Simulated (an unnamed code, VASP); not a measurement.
**Cross-check of AlP between VASP and the unnamed code**

One calculation is typed for both programs; each brings its own data sets. How far apart do they land? The cell is taken from a series of runs on this material, whose earlier steps may have relaxed, scaled, displaced or heated it; both programs get it as it stands.

Main program and level: unnamed code; plane waves, with VASP 6.6.1 beside it; LDA.

## (1) Starting point

The structure is cubic, space group F-43m (No. 216). Conventional cell: a = 5.445 Å, b = 5.445 Å, c = 5.445 Å, α = 90.00°, β = 90.00°, γ = 90.00°. Al has 4 P at 2.36 Å nearest. Nearest to P lie 4 Al at 2.36 Å. Farther neighbours are not listed.

## (2) the unnamed code: zone-centre phonons, LDA

The unnamed code runs on its default PAW (the set named soft_2) files.

Second derivatives magnify differences that forces hide, and they need a tight electronic threshold.

input.yaml

```yaml
crystal:
  lattice:
    - [0.0, 2.7225221522, 2.7225221522]
    - [2.7225221522, 0.0, 2.7225221522]
    - [2.7225221522, 2.7225221522, 0.0]
  atoms:
    - { symbol: Al, position: [0.0, 0.0, 0.0] }
    - { symbol: P, position: [0.25, 0.25, 0.25] }
kpoints:
  mp_grid: { grid: [4, 4, 4] }
hamiltonian:
  xc: lda
scf:
  occupations: { method: fixed }
output:
  eigenvalues: true
basis:
  ecutwfc: 260.0
phonons:
  method: dfpt
  dielectric: true
  rigid_motions: translations
```

The run is started by

```bash
$ dft run input.yaml --threads 4 --pin off --max-ram 7168MiB --backend cpu --events-out ev --progress --plain --runs-dir out
```

Numbers of over 12 decimals in the logs are rounded to 6 here.

Log:

```text
Warning: basis.ecutwfc = 260 eV is below the records' recommended 420 eV, and the density's cutoff is lower with it unless basis.ecutrho_ratio is high enough to keep the records' density cutoff: compare with a run at a higher cutoff
Engine: dft, aarch64-unknown-linux-gnu
Pseudopotentials: kind: paw
Pseudopotential: Al, paw, valence charge 3, recommended cutoff 420 eV (normal), Al.paw
Pseudopotential: P, paw, valence charge 5, recommended cutoff 420 eV (normal), P.paw
Functional definition: SPW92
  exchange = slater_x
  correlation = pw_c
Crystal: 2 atoms, lattice volume = 40.359 Å³
Basis set: ecut = 260 eV, 387 PW (Γ), exchange–correlation on 48×48×48 points (8 copies of the dense FFT grid, shifted against one another)
Bands: 8, of which v1, the nominal top of the filled ones, is band 4 counted from 1 (3 counted from 0)
Symmetry: 24 space group operations
k-points: 18 of 64 (irreducible under 4 space group operations, time reversal used)
Non-local potential: Al, projectors of the file, l = 0: 2, l = 1: 2, l = 2: 1
Non-local potential: P, projectors of the file, l = 0: 2, l = 1: 2, l = 2: 2
PAW form: soft (Blöchl's): semilocal exchange-correlation on the pseudo side does not see the compensation charge
PAW frozen core: Al, regenerated for the run's functional, and the local potential with it (the file was generated under x = pbe(κ = 0.804, μ = 0.219515), c = pbe(β = 0.066725))
PAW frozen core: P, regenerated for the run's functional, and the local potential with it (the file was generated under x = pbe(κ = 0.804, μ = 0.219515), c = pbe(β = 0.066725))
PAW one-centre angular grid: Al, 110 points (default); XC on 64 Gauss nodes
PAW one-centre angular grid: P, 110 points (default); XC on 64 Gauss nodes
Initial density: superposition of atomic densities (neutral atoms: chi_scale 0, normalization atom), corrected by the library's trained network
Initial wavefunctions: pseudopotential atomic-orbital guess
Functional: x = slater, c = lda
SCF iter   1: F=—  HF=-1239.699353 eV  |F-HF|=—  |Δ(HF+E_count)|=         —  Δρ=3.19e-3  dr2=1.76e-3  ethr=1.77e-3  ⟨swp⟩=5.3  Hψ=1040  notcnv=0  defer=22
preconditioner: auto → none  [insulator: Δε(μ)=1.408 eV  Ē_g=9.865 eV  n_scr=8 (ndim 8)  ℏωp=16.5 eV  f_vac=0.000  ε∞_Penn≈3.8]
SCF iter   2: F=—  HF=-1239.699203 eV  |F-HF|=—  |Δ(HF+E_count)|=   1.50e-4  Δρ=1.55e-3  dr2=3.85e-4  ethr=2.20e-5  ⟨swp⟩=2.8  Hψ=395  notcnv=0  defer=33
SCF iter   3: F=—  HF=-1239.699240 eV  |F-HF|=—  |Δ(HF+E_count)|=   3.71e-5  Δρ=8.65e-5  dr2=2.74e-6  ethr=4.82e-6  ⟨swp⟩=2.8  Hψ=258  notcnv=0  defer=30
SCF iter   4: F=—  HF=-1239.699240 eV  |F-HF|=—  |Δ(HF+E_count)|=   3.02e-9  Δρ=3.22e-5  dr2=5.08e-7  ethr=3.43e-8  ⟨swp⟩=2.2  Hψ=220  notcnv=0  defer=18
SCF iter   5: F=—  HF=-1239.699240 eV  |F-HF|=—  |Δ(HF+E_count)|=   1.74e-7  Δρ=5.74e-6  dr2=1.01e-8  ethr=6.34e-9  ⟨swp⟩=2.6  Hψ=215  notcnv=0  defer=17
SCF iter   6: F=—  HF=-1239.699240 eV  |F-HF|=—  |Δ(HF+E_count)|=   1.40e-9  Δρ=2.33e-6  dr2=2.83e-9  ethr=1.26e-10  ⟨swp⟩=2.6  Hψ=214  notcnv=0  defer=17
SCF iter   7: F=-1239.699240 eV  HF=-1239.699240 eV  |F-HF|=2.50e-12  |Δ(HF+E_count)|=   1.09e-9  Δρ=1.42e-7  dr2=6.19e-12  ethr=1.25e-12  ⟨swp⟩=9.0  Hψ=1325  notcnv=0
SCF 1 converged in 7 iterations: F = -1239.699240 eV  dr2 = 6.19e-12
  greatest PAW one-centre occupation: 0.790 electrons in one spin orbital (limit 2), on the P atom at site 1 (counted from 0), in its partial waves of l = 0
NSCF: frozen V_eff on 1 k-points
DFPT response loops at Γ: preconditioner auto → none (the input reference at scf.mixing.eps_inf says where Resta's filter doesn't serve); β = 0.50; Broyden in place of MSR1
── the response to a field inside a basis, on 6×6×6 k-points: an SCF that follows is theirs, and a resumed run solves both again ──
Bands: 5, of which v1, the nominal top of the filled ones, is band 4 counted from 1 (3 counted from 0)
k-points: 28 of 216 (irreducible under 6 space group operations, time reversal used)
Initial density: handed on by an earlier stage of this run
Initial wavefunctions: pseudopotential atomic-orbital guess (no wavefunctions were taken with the density)
Eigensolver: Dense (28 Hₖ)
SCF iter   1: F=—  HF=-1239.975779 eV  |F-HF|=—  |Δ(HF+E_count)|=         —  Δρ=2.75e-3  dr2=3.23e-3  ethr=1.00e-1
preconditioner: auto → none  [insulator: Δε(μ)=1.743 eV  Ē_g=7.730 eV  n_scr=8 (ndim 8)  ℏωp=16.5 eV  f_vac=0.000  ε∞_Penn≈5.6]
SCF iter   2: F=—  HF=-1239.975058 eV  |F-HF|=—  |Δ(HF+E_count)|=   7.21e-4  Δρ=1.18e-3  dr2=1.91e-4  ethr=4.03e-5
SCF iter   3: F=—  HF=-1239.975096 eV  |F-HF|=—  |Δ(HF+E_count)|=   3.77e-5  Δρ=5.42e-4  dr2=3.88e-5  ethr=2.38e-6
SCF iter   4: F=-1239.975111 eV  HF=-1239.975111 eV  |F-HF|=2.41e-8  |Δ(HF+E_count)|=   1.50e-5  Δρ=1.51e-5  dr2=2.13e-8  ethr=4.85e-7
SCF 1 converged in 4 iterations: F = -1239.975111 eV  dr2 = 2.13e-8
  greatest PAW one-centre occupation: 0.782 electrons in one spin orbital (limit 2), on the P atom at site 1 (counted from 0), in its partial waves of l = 0
DFPT response loops at Γ: mixed as the last ones told, above
WARN: field response: ε∞ stands inside a basis, on 6×6×6 points; the force constants stand on the 4×4×4 k-mesh, whose period is 9.00 times the interband length at k = (0.0000, -0.5000, -0.5000), direct gap 3.539 eV, under 14: take them and everything formed from them as unconverged, and compare with a denser kpoints.mp_grid
SCF converged after 7 iterations
Free energy (F): -1239.699240 eV
Harris-Foulkes:  -1239.699240 eV  (|F-HF|=2.50e-12)
Internal energy: -1239.699240 eV  (E = F + TS)
E sigma→0 (E₀):  -1239.699240 eV
Fermi energy:    4.996817 eV
--- Per-component energies (eV) ---
  E_band       = 4.291444
  E_kinetic    = 94.421175
  E_local      = -83.565609  (includes V_loc(G=0)·N_el)
  E_nonlocal   = 46.855824
  E_hartree    = 24.893156
  E_xc         = -100.885804
  E_vxc        = -90.658756  (∫ρ·V_xc dr)
  E_paw        = -983.657169  (= ΣΔE_a)
  E_vpaw       = -12.547495  (= ΣTr[D̂ρ^β])
  E_aug_tail   = -0.000002  (compensation charges beyond the density's cutoff)
  E_ewald      = -237.933878
  E_core_change = 0.173068  (= ΣΔE_core)
  E_smearing   = -0.000000  (= −TS)
  E_closure    = 0.000000  (closes the sum)
  Σ components = -1239.699240   (vs F -1239.699240, Δ=0.00e0)
--- Band table (eV; the first three rows and the last of 18) ---
  k-point 0: bands = ["-6.5414", "4.9968", "4.9968", "4.9968", "8.2206", "9.5141", "9.5141", "9.5141"]
  k-point 1: bands = ["-5.8656", "1.7724", "4.5517", "4.5517", "8.2247", "10.0933", "10.0933", "11.8406"]
  k-point 2: bands = ["-4.8045", "-0.6426", "4.2296", "4.2296", "7.6834", "9.7315", "9.7315", "13.0564"]
  k-point 17: bands = ["-4.0408", "-0.0175", "1.7498", "2.1182", "9.1910", "10.8560", "11.0206", "11.2920"]
--- Phonons (Γ-DFPT): 2 representative perturbations + reference, on 18 of 64 k-points (Σ response iterations 6) ---
  k mesh reduced under 4 symmetry operations, with k and −k counted as one. Each operation leaves every solved perturbation unchanged. A smaller set is not considered because the run solves the response to a homogeneous field
  ASR residual: 1.227e-4 → 0.000e0 eV/Å²; symmetrization residual: 2.883e-7 eV/Å²
  ASR residual per site (eV/Å²): 4.39e-5 1.23e-4
  Γ frequencies (cm⁻¹): 0.00 0.00 0.00 437.58 437.58 437.58
  ε∞ (high-frequency dielectric tensor):
        8.332431     0.000000    -0.000000
        0.000000     8.332431     0.000000
       -0.000000     0.000000     8.332431
  ε⁰ (static dielectric tensor: ions relaxed, cell fixed):
       10.559031     0.000000    -0.000000
        0.000000    10.559031     0.000000
       -0.000000     0.000000    10.559031
  ε⁰ − ε∞ (ionic part):
        2.226600     0.000000    -0.000000
        0.000000     2.226600     0.000000
       -0.000000     0.000000     2.226600
  softest optical mode at Γ: 437.58 cm⁻¹; the repairs (sum rule, projections) moved no ω² at Γ by more than (1.05 cm⁻¹)²
  Born effective charges Z* (e; rows j = field, columns β = displacement):
    site 0:
         2.24555    0.00000   -0.00000
        -0.00000    2.24555    0.00000
        -0.00000    0.00000    2.24555
    site 1:
        -2.24555   -0.00000    0.00000
         0.00000   -2.24555   -0.00000
         0.00000   -0.00000   -2.24555
  Z* charge neutrality: 7.018e-3 e pre-enforcement
  solved inside a basis spanned on kpoints, on 6×6×6 k-points, its susceptibility summed on 8×8×8: ε∞ is read to err by 3.0e-2, Z* by 1.9e-2 e (field_mesh: kpoints solves on kpoints); Z* is corrected for what the basis lacks
  optical modes at Γ without the LO–TO term, one row a degenerate level:
      ω (cm⁻¹)  modes    IR ((D/Å)²/amu)
        437.58      3            24.2025
  optical modes at Γ + LO–TO along q̂ = [1.0000, 0.0000, 0.0000]:
      ω (cm⁻¹)  modes    IR ((D/Å)²/amu)
        437.58      2            16.1350
        492.59      1             8.0675
  optical modes at Γ + LO–TO along q̂ = [0.0000, 1.0000, 0.0000]:
      ω (cm⁻¹)  modes    IR ((D/Å)²/amu)
        437.58      2            16.1350
        492.59      1             8.0675
  optical modes at Γ + LO–TO along q̂ = [0.0000, 0.0000, 1.0000]:
      ω (cm⁻¹)  modes    IR ((D/Å)²/amu)
        437.58      2            16.1350
        492.59      1             8.0675
```

It took 3.1 s on 4 threads of Arm Neoverse V2, shared host; peak memory 0.35 GiB.

(Continued in part 2 of 2.)

[Lines on the potential files, build, host, timing and source positions are cut from VASP's logs without a mark.]

[Logs are printed without paths, hosts, clocks, repeated set-up lines and the standing remarks that a program may print on its own settings, such as how far it seeks lower states.]

[Hosts, paths, dates, database ids (printed as entryN), source tags and the programs' standing remarks are cut or masked in the printed files.]

[VASP runs that did not converge can be left out without a line of their own.]
